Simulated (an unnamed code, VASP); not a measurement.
## Cross-check of Li (bcc) between VASP and the unnamed code

One calculation is typed for both programs; each brings its own data sets. How far apart do they land? The cell is taken from a series of runs on this material, whose earlier steps may have relaxed, scaled, displaced or heated it; both programs get it as it stands.

Program: the unnamed code. Level of theory: plane waves, with VASP 6.6.1 beside it; PBE0. Results are calculated unless marked as measured.

### 1. The structure

It takes space group Im-3m (No. 229, cubic). The conventional cell has a = 3.430 Å, b = 3.430 Å, c = 3.430 Å, α = 90.00°, β = 90.00°, γ = 90.00°. Nearest to Li lie 8 Li at 2.97 Å.

Structure file:

```xyz
1
Lattice="-1.7150 1.7150 1.7150 1.7150 -1.7150 1.7150 1.7150 1.7150 -1.7150" Properties=species:S:1:pos:R:3 pbc="T T T"
Li    0.0000    0.0000    0.0000
```

### 2. VASP: single point, PBE0

With cell and atoms fixed, the geometry can't cause a difference; cores, projectors, grids and the points listed under the comparison can.

Lines of VASP's logs that name or quote its potential files are left out.

The run reads the wave functions of an earlier VASP run, which isn't shown here.

Input file INCAR:

```
SYSTEM = Li
PREC = Accurate
ENCUT = 650
EDIFF = 1E-06
NELM = 100
ISMEAR = -1
SIGMA = 0.05
LREAL = .FALSE.
ALGO = Normal
LHFCALC = .TRUE.
AEXX = 0.25
GGA = PE
LASPH = .TRUE.
NBANDS = 7
PRECFOCK = Fast
LORBIT = 11
LWAVE = .FALSE.
LCHARG = .FALSE.
KPAR = 4
ISIF = 2
```

Input file POSCAR:

```
Li
1.0
   -1.7150465013      1.7150465013      1.7150465013
    1.7150465013     -1.7150465013      1.7150465013
    1.7150465013      1.7150465013     -1.7150465013
Li
1
Direct
    0.0000000000      0.0000000000      0.0000000000
```

Input file KPOINTS:

```
Automatic mesh
0
Gamma
9 9 9
0 0 0
```

The projector-augmented-wave data sets are Li_sv (PBE family, release 64).

Command:

```
$ mpirun -np 4 vasp_std
```

Numbers of over 12 decimals in the logs are rounded to 6 here.

Output:

```text
[banner, memory and clock lines left out]
running    4 mpi-ranks, on    1 nodes
 distrk:  each k-point on    1 cores,    4 groups
 distr:  one band on    1 cores,    1 groups

 POSCAR found type information on POSCAR Li
 POSCAR found :  1 types and       1 ions
 LDA part: xc-table for (Slater+PW92), standard interpolation
 found WAVECAR, reading the header
 POSCAR, INCAR and KPOINTS ok, starting setup
 FFT: planning ... GRIDC
 FFT: planning ... GRID_SOFT
 FFT: planning ... GRID
 reading WAVECAR
 the WAVECAR file was read successfully
 initial charge from wavefunction
 entering main loop
       N       E                     dE             d eps       ncg     rms          rms(c)
DAV:   1    -0.214590233758E+01   -0.21459E+01   -0.76308E-02   490   0.234E+00    0.557E-02
DAV:   2    -0.214615492841E+01   -0.25259E-03   -0.10030E-03   602   0.338E-01    0.365E-02
DAV:   3    -0.214607319262E+01    0.81736E-04   -0.31295E-05   574   0.456E-02    0.211E-02
DAV:   4    -0.214605197926E+01    0.21213E-04   -0.15571E-05   630   0.254E-02    0.125E-02
DAV:   5    -0.214604937914E+01    0.26001E-05   -0.50009E-06   651   0.141E-02    0.780E-03
DAV:   6    -0.214605052660E+01   -0.11475E-05   -0.13247E-06   483   0.753E-03    0.499E-03
DAV:   7    -0.214605169109E+01   -0.11645E-05   -0.29630E-07   266   0.450E-03    0.317E-03
DAV:   8    -0.214605235559E+01   -0.66450E-06   -0.21856E-07   266   0.422E-03
   1 F= -.21460524E+01 E0= -.21437713E+01  d E =-.456210E-02
```

From OUTCAR (step 2):

```text
ion  position               nearest neighbor table
   1  0.000  0.000  0.000-

  LATTYP: Found a body centered cubic cell.
 ALAT       =     3.4300930026

 Subroutine GETGRP returns: Found 48 space group operations
 (whereof 48 operations were pure point group operations)

The static configuration has the point symmetry O_h .

 Found     35 irreducible k-points:

   k-points           NKPTS =     35   k-points in BZ     NKDIM =    729   number of bands    NBANDS=      7

   dimension x,y,z NGX =    28 NGY =   28 NGZ =   28
   dimension x,y,z NGXF=    56 NGYF=   56 NGZF=   56

   ENCUT  =  650.0 eV  47.77 Ry    6.91 a.u.   6.18  6.18  6.18*2*pi/ulx,y,z

   NELECT =       3.0000    total number of electrons

 k-points in reciprocal lattice and weights: Automatic mesh
   0.00000000  0.00000000  0.00000000       0.001
   0.11111111  0.00000000  0.00000000       0.016
   0.22222222  0.00000000  0.00000000       0.016
   0.33333333  0.00000000  0.00000000       0.016
   0.44444444  0.00000000  0.00000000       0.016
   0.11111111  0.11111111  0.00000000       0.033
   0.22222222  0.11111111 -0.00000000       0.066
   0.33333333  0.11111111  0.00000000       0.066
   0.44444444  0.11111111  0.00000000       0.033
[...]
-0.44444444 -0.44444444  0.33333333       0.011
  -0.44444444  0.44444444  0.44444444       0.008

  exchange ACFDT corr.  =         0.00000000  see jH, gK, PRB 81, 115126

 average (electrostatic) potential at core
       1 -58.9243

 E-fermi :   0.5367

 k-point     1 :       0.0000    0.0000    0.0000
  band No.  band energies     occupation
      1     -49.9693      2.00000
      2      -4.1911      2.00000
      3      16.5528      0.00000
      4      16.5528      0.00000
      5      16.5528      0.00000
      6      21.2053      0.00000
      7      21.2053      0.00000

 k-point     2 :       0.1111    0.0000    0.0000
  band No.  band energies     occupation
      1     -49.9667      2.00000
      2      -3.8989      2.00000
      3      14.8897      0.00000
      4      15.5211      0.00000
      5      16.1301      0.00000
      6      19.1904      0.00000
      7      19.2387      0.00000

 k-point     3 :       0.2222    0.0000    0.0000
  band No.  band energies     occupation
      1     -49.9604      2.00000
      2      -3.0164      2.00000
      3      11.3033      0.00000
      4      13.9884      0.00000
      5      15.1505      0.00000
      6      17.3606      0.00000
      7      18.5897      0.00000

  Total        0.0129253      0.0129253      0.0129253      0.0000000     -0.0000000      0.0000000
  in kB        1.0262750      1.0262750      1.0262750      0.0000000     -0.0000000      0.0000000
  external PRESSURE =       1.0262750 kB  Pullay stress =       0.0000000 kB

  energy-cutoff  :      650.00
  volume of cell :       20.18
      direct lattice vectors                 reciprocal lattice vectors
    -1.715046501  1.715046501  1.715046501     0.000000000  0.291537285  0.291537285
     1.715046501 -1.715046501  1.715046501     0.291537285  0.000000000  0.291537285
     1.715046501  1.715046501 -1.715046501     0.291537285  0.291537285  0.000000000

 POSITION                                       TOTAL-FORCE (eV/Angst)
 -----------------------------------------------------------------------------------
      0.00000      0.00000      0.00000        -0.000000     -0.000000      0.000000
 -----------------------------------------------------------------------------------
    total drift:                               -0.000000      0.000000     -0.000000

  FREE ENERGIE OF THE ION-ELECTRON SYSTEM (eV)
  ---------------------------------------------------
  free  energy   TOTEN  =        -2.1460523556 eV

  energy  without entropy=       -2.1414902507  energy(sigma->0) =       -2.14377130

 total charge
# of ion       s       p       d       tot
------------------------------------------
    1        2.033   0.045   0.000   2.077

[... 3 further parts left out ...]
```

The run ends at a pressure of 0.10 GPa.

### 3. The unnamed code: single point, PBE0

The unnamed code runs on its PAW soft_1 files.

The same cell, functional, mesh and smearing now go to the unnamed code.

Input file input.yaml:

```yaml
crystal:
  lattice:
    - [-1.7150465013, 1.7150465013, 1.7150465013]
    - [1.7150465013, -1.7150465013, 1.7150465013]
    - [1.7150465013, 1.7150465013, -1.7150465013]
  atoms:
    - { symbol: Li, position: [0.0, 0.0, 0.0] }
basis:
  ecutwfc: 420
  xc_grid: 2
hamiltonian:
  xc: pbe0
  pseudopotentials: { kind: paw, paw: { folder: soft_1 } }
kpoints:
  mp_grid: { grid: [9, 9, 9] }
scf:
  occupations: { method: fermi_dirac, width: 0.05 }
  max_iter: 150
output:
  forces: true
  stress: true
checkpoint:
  write: "../Li.pbe0.run"
  compress: false
  write_wavefunctions: false
  write_every: 100000
```

Command:

```
$ dft run input.yaml --threads 4 --pin off --max-ram 13189MiB --backend cpu --events-out ev --progress --plain --runs-dir out
```

Output:

```text
Warning: output.stress: scf.convergence.dr2_threshold = 1e-7 eV (the SCF's general default) is looser than the 1e-10 eV advised for a printed stress (1e-10 eV for each atom of the cell: 1). What an SCF threshold leaves in a stress goes as its square root, and in the free energy as the threshold itself, and one threshold admits the most on a small cell: [figures from the program's tests cut] Set scf.convergence.dr2_threshold to 1e-10 eV or tighter. The threshold is an SCF's pass mark: one that does not reach it within its budget of iterations ends unconverged, or closes short of it on a stop that the run arms, and scf.convergence.dr2_threshold's page says what that costs each kind of run
Warning: output.stress: scf.exx.energy_threshold = 1e-6 eV is looser than the 1e-8 eV advised for a stress under a hybrid functional (1e-8 eV for each atom of the cell: 1). Every SCF of the exchange loop can meet its threshold on dr2 while the loop round them stops early: no threshold on dr2 bounds what that leaves in the stress. Set scf.exx.energy_threshold to 1e-8 eV or tighter. The threshold is the loop's pass mark: a loop that does not reach it within its budget of cycles ends unconverged, and scf.exx.energy_threshold's page has the law
Engine: dft, aarch64-unknown-linux-gnu
Pseudopotentials: kind: paw
Pseudopotential: Li, paw, valence charge 3, recommended cutoff 420 eV (normal), soft_1/Li.paw
Functional definition: PBE0
  parameter a = 0.25
  parameter kappa = 0.804
  parameter beta = 0.066725
  exchange = (1 - a)*pbe_x(kappa = kappa, mu = beta*pi^2/3) + a*exact_x
  correlation = pbe_c(beta = beta)
Crystal: 1 atoms, lattice volume = 20.178 Å³
Basis set: ecut = 420 eV, 381 PW (Γ), exchange–correlation on 40×40×40 points (8 copies of the dense FFT grid, shifted against one another)
Bands: 6, of which v1, the nominal top of the filled ones, is band 2 counted from 1 (1 counted from 0)
Symmetry: 48 space group operations
Space group: Im-3m (ITA 229), of the structure as read, at distance tolerance 2.7e-5 Å
k-points: 35 of 729
Non-local potential: Li, projectors of the file, l = 0: 3, l = 1: 2, l = 2: 1
PAW form: soft (Blöchl's): semilocal exchange-correlation on the pseudo side does not see the compensation charge
PAW one-centre angular grid: Li, 110 points (default); XC on 96 Gauss nodes
Initial density: superposition of atomic densities (chi_scale 0.1, normalization cell)
Initial wavefunctions: pseudopotential atomic-orbital guess
Functional: x = pbe(κ = 0.804, μ = 0.219515), c = pbe(β = 0.066725), warm-up for x = 0.75 pbe(κ = 0.804, μ = 0.219515) + 0.25 exact, c = pbe(β = 0.066725)
iter 1 solved again at ethr=9.66e-5 eV; its pass at ethr=1.00e-1 eV (dr2=2.90e-3 eV) is discarded
SCF iter   1: F=—  HF=-204.702780 eV  |F-HF|=—  |Δ(HF+E_count)|=         —  Δρ=3.31e-3  dr2=2.89e-3  ethr=9.66e-5  ⟨swp⟩=3.3  Hψ=1292  notcnv=0
preconditioner: auto → none  [insulator: Δε(μ)=0.256 eV  Ē_g=10.689 eV  σ=0.050 eV  W_gap=0.68  n_scr=0 (ndim 8)  ℏωp=8.3 eV  f_vac=0.000  D(μ)=0.68/eV (n_scr^D=0)]
SCF iter   2: F=—  HF=-204.693791 eV  |F-HF|=—  |Δ(HF+E_count)|=   8.99e-3  Δρ=1.66e-3  dr2=7.45e-4  ethr=9.64e-5  ⟨swp⟩=2.3  Hψ=363  notcnv=0
iter 3 solved again at ethr=6.04e-8 eV; its pass at ethr=2.48e-5 eV (dr2=1.81e-6 eV) is discarded
SCF iter   3: F=—  HF=-204.692552 eV  |F-HF|=—  |Δ(HF+E_count)|=   1.24e-3  Δρ=1.81e-4  dr2=1.81e-6  ethr=6.04e-8  ⟨swp⟩=2.0  Hψ=716  notcnv=0
SCF iter   4: F=—  HF=-204.692549 eV  |F-HF|=—  |Δ(HF+E_count)|=   3.13e-6  Δρ=1.62e-5  dr2=3.56e-8  ethr=6.04e-8  ⟨swp⟩=3.7  Hψ=327  notcnv=0
SCF iter   5: F=—  HF=-204.692549 eV  |F-HF|=—  |Δ(HF+E_count)|=   1.14e-7  Δρ=2.68e-6  dr2=2.92e-10  ethr=1.19e-9  ⟨swp⟩=3.7  Hψ=330  notcnv=0
SCF iter   6: F=-204.692549 eV  HF=-204.692549 eV  |F-HF|=1.36e-12  |Δ(HF+E_count)|=   6.86e-9  Δρ=6.90e-8  dr2=2.36e-13  ethr=9.75e-12  ⟨swp⟩=4.0  Hψ=358  notcnv=0
SCF 1 converged in 6 iterations: F = -204.692549 eV  dr2 = 2.36e-13
  greatest PAW one-centre occupation: 1.000 electrons in one spin orbital (limit 2), on the Li atom at site 0 (counted from 0), in its partial waves of l = 0
Initial density: handed on by an earlier stage of this run
Initial wavefunctions: those handed on with the density
Functional: x = 0.75 pbe(κ = 0.804, μ = 0.219515) + 0.25 exact, c = pbe(β = 0.066725)
Frozen-core exchange: fock
iter 1 solved again at ethr=2.83e-6 eV; its pass at ethr=1.00e-1 eV (dr2=8.50e-5 eV) is discarded
SCF iter   1: F=—  HF=-204.757993 eV  |F-HF|=—  |Δ(HF+E_count)|=         —  Δρ=1.24e-3  dr2=1.17e-4  ethr=2.83e-6  ⟨swp⟩=4.7  Hψ=1117  notcnv=0
preconditioner: auto → none  [insulator: Δε(μ)=0.580 eV  Ē_g=12.290 eV  σ=0.050 eV  W_gap=0.70  n_scr=0 (ndim 8)  ℏωp=8.3 eV  f_vac=0.000  D(μ)=0.65/eV (n_scr^D=0)]
[...]
SCF 2 converged in 11 iterations: F = -204.758663 eV  dr2 = 4.91e-11
  greatest PAW one-centre occupation: 0.999 electrons in one spin orbital (limit 2), on the Li atom at site 0 (counted from 0), in its partial waves of l = 0
hybrid outer 1: dexx = +2.687e-3 eV, tail = 1.90e-3 eV
Frozen-core exchange: fock
SCF iter   1: F=—  HF=-204.759341 eV  |F-HF|=—  |Δ(HF+E_count)|=         —  Δρ=9.66e-6  dr2=1.61e-4  ethr=1.46e-4  ⟨swp⟩=2.0  Hψ=420  notcnv=0
preconditioner: auto → none  [insulator: Δε(μ)=0.227 eV  Ē_g=12.320 eV  σ=0.050 eV  W_gap=0.81  n_scr=0 (ndim 8)  ℏωp=8.3 eV  f_vac=0.000  D(μ)=0.31/eV (n_scr^D=0)]
SCF iter   2: F=-204.759734 eV  HF=-204.759734 eV  |F-HF|=1.28e-9  |Δ(HF+E_count)|=   3.93e-4  Δρ=6.56e-6  dr2=4.25e-6  ethr=2.31e-10  ⟨swp⟩=3.5  Hψ=347  notcnv=0
SCF 3 stopped early in 2 iterations: F = -204.759734 eV  dr2 = 4.25e-6
hybrid outer 2: dexx = +4.904e-4 eV, tail = 2.36e-4 eV, Δε = 1.46e-1 eV (about 3.74e-2 eV left of the loop's levels)
Frozen-core exchange: fock
SCF iter   1: F=—  HF=-204.759730 eV  |F-HF|=—  |Δ(HF+E_count)|=         —  Δρ=5.20e-6  dr2=8.30e-7  ethr=1.42e-6  ⟨swp⟩=2.0  Hψ=420  notcnv=0
preconditioner: auto → none  [insulator: Δε(μ)=0.344 eV  Ē_g=12.324 eV  σ=0.050 eV  W_gap=0.89  n_scr=0 (ndim 8)  ℏωp=8.3 eV  f_vac=0.000  D(μ)=0.24/eV (n_scr^D=0)]
SCF iter   2: F=—  HF=-204.759765 eV  |F-HF|=—  |Δ(HF+E_count)|=   3.48e-5  Δρ=1.55e-6  dr2=2.18e-9  ethr=1.07e-10  ⟨swp⟩=3.9  Hψ=348  notcnv=0
SCF iter   3: F=—  HF=-204.759765 eV  |F-HF|=—  |Δ(HF+E_count)|=  5.10e-11  Δρ=1.09e-6  dr2=2.03e-9  ethr=9.31e-12  ⟨swp⟩=3.0  Hψ=307  notcnv=0  defer=1
SCF iter   4: F=—  HF=-204.759765 eV  |F-HF|=—  |Δ(HF+E_count)|=   2.43e-8  Δρ=1.05e-7  dr2=1.58e-11  ethr=4.07e-12  ⟨swp⟩=3.3  Hψ=330  notcnv=0  defer=1
Mixer restart at iter 4: flushing history
SCF iter   5: F=-204.759765 eV  HF=-204.759765 eV  |F-HF|=0.00e0  |Δ(HF+E_count)|=  1.39e-10  Δρ=2.74e-8  dr2=2.19e-13  ethr=1.00e-12  ⟨swp⟩=2.0  Hψ=263  notcnv=0
SCF 4 converged in 5 iterations: F = -204.759765 eV  dr2 = 2.19e-13
  Residual-converged pass: ⟨swp⟩=2.8  Hψ=304  notcnv=0  max |occ|·‖R‖ = 9.7e-9 eV (tolerance 1.0e-8 eV)  dr2=2.19e-13  dr2_onsite=4.19e-14  max |Δocc| = 1.9e-14
hybrid outer 3: dexx = +4.172e-7 eV, tail = 1.20e-6 eV, Δε = 2.48e-2 eV (about 2.18e-4 eV left of the loop's levels)
Frozen-core exchange: fock
SCF iter   1: F=—  HF=-204.759765 eV  |F-HF|=—  |Δ(HF+E_count)|=         —  Δρ=2.67e-8  dr2=9.14e-14  ethr=2.61e-9  ⟨swp⟩=2.8  Hψ=447  notcnv=0
preconditioner: auto → none  [insulator: Δε(μ)=0.347 eV  Ē_g=12.324 eV  σ=0.050 eV  W_gap=0.89  n_scr=0 (ndim 8)  ℏωp=8.3 eV  f_vac=0.000  D(μ)=0.23/eV (n_scr^D=0)]
SCF iter   2: F=-204.759765 eV  HF=-204.759765 eV  |F-HF|=2.84e-14  |Δ(HF+E_count)|=  8.53e-14  Δρ=1.41e-8  dr2=2.25e-14  ethr=1.00e-12  ⟨swp⟩=2.0  Hψ=264  notcnv=0
SCF 5 converged in 2 iterations: F = -204.759765 eV  dr2 = 2.25e-14
  Residual-converged pass: ⟨swp⟩=1.1  Hψ=215  notcnv=0  max |occ|·‖R‖ = 1.8e-6 eV (tolerance 1.9e-6 eV)  dr2=2.27e-14  dr2_onsite=1.21e-14  max |Δocc| = 8.0e-15
hybrid outer 4: dexx = +6.766e-14 eV, tail = 1.51e-13 eV, Δε = 1.68e-6 eV (about 5.24e-7 eV left of the loop's levels), ΔF = 2.64e-32 eV/Å (tail inf)
hybrid SCF converged: 4 outer / 20 inner (+6 warm-up), last move |dexx| = 6.77e-14 eV, tail = 1.51e-13 eV
Stability not checked: this state was not tested for a lower state beside it, because the functional holds exact exchange (a hybrid, or Hartree-Fock), whose exchange loop this test does not read (fock_operator; see scf.lower_state_search)
Free energy (F): -204.759765 eV
Frozen-core exchange: fock
Harris-Foulkes:  -204.759765 eV  (|F-HF|=2.84e-14)
Internal energy: -204.757598 eV  (E = F + TS)
E sigma→0 (E₀):  -204.758682 eV
Entropy (-TS):   -0.002168 eV (-2.168 meV/atom)
Fermi energy:    0.921989 eV
--- Per-component energies (eV) ---
  E_band       = -100.088273
  E_kinetic    = 15.691813
  E_local      = -139.997202  (includes V_loc(G=0)·N_el)
  E_nonlocal   = -19.788917
  E_hartree    = 40.370935
  E_xc         = -6.446260
  E_vxc        = -8.298081  (∫ρ·V_xc dr)
  E_exx        = -12.250963  (= α·E_x^exact, valence–valence)
  E_paw        = -13.587950  (= ΣΔE_a)
  E_vpaw       = -3.936086  (= ΣTr[D̂ρ^β])
  E_aug_tail   = 0.000254  (compensation charges beyond the density's cutoff)
  E_ewald      = -68.749308
  E_smearing   = -0.002168  (= −TS)
  E_closure    = 0.000000  (closes the sum)
  Σ components = -204.759765   (vs F -204.759765, Δ=0.00e0)
--- Forces (eV/Å), atoms counted from 1 ---
  atom   1  Li     0.00000000    -0.00000000     0.00000000
  max |Σ_I F_I| component: 3.24e-32 eV/Å
--- Stress (GPa, compression-positive) ---
        0.450079       0.000000       0.000000
        0.000000       0.450079       0.000000
       -0.000000      -0.000000       0.450079
  P = ⅓ Tr σ = 0.4501 GPa (4.501 kbar)
--- Band table (eV; the first three rows and the last of 35) ---
  k-point 0: bands = ["-49.5716", "-3.8045", "17.0027", "17.0027"]
  k-point 1: bands = ["-49.5691", "-3.5163", "15.3035", "15.9530"]
  k-point 2: bands = ["-49.5628", "-2.6312", "11.6934", "14.4079"]
  k-point 34: bands = ["-49.5391", "6.0949", "7.7124", "7.7124"]
  guard bands above this table: 2 of the run's 6 bands. The solve was not asked for them (output.publish_guard_bands: true or output.eigenvalues: true publishes all)
```

Wall time 6.6 s (4 threads of Arm Neoverse V1, shared host); peak memory 0.8 GiB.

The column dr2 measures how far the density is from self-consistency, as an energy; F and HF (Harris–Foulkes) agree once it is small.

The run ends at a pressure of 0.45 GPa.

### 4. Differences

Known differences besides the potentials themselves: exact exchange at q = 0 is treated differently, which shows on coarse meshes; the cutoff is 420 eV in the unnamed code and 650 eV in VASP; VASP takes a coarser grid for exact exchange (PRECFOCK = Fast). Total energies have different zeros and are not compared.

Both answers:

| quantity | unnamed code | VASP | difference |
| --- | --- | --- | --- |
| pressure (GPa) | 0.45 | 0.10 | +0.35 |

### 5. Summary of results

| Property | Result |
| --- | --- |
| difference in pressure (single point, PBE0) | 0.35 GPa |

What this shows: The difference in pressure is 0.35 GPa (single point, PBE0), within the 1 GPa picked in this series as the mark of a large difference. How closely two codes agree says nothing of how well the functional describes the real material.

[Lines on the potential files, build, host, timing and source positions are cut from VASP's logs without a mark.]

[Logs are printed without paths, hosts, clocks, repeated set-up lines and the standing remarks that a program may print on its own settings, such as how far it seeks lower states.]

[Hosts, paths, dates, database ids (printed as entryN), source tags and the programs' standing remarks are cut or masked in the printed files.]

[VASP runs that did not converge can be left out without a line of their own.]
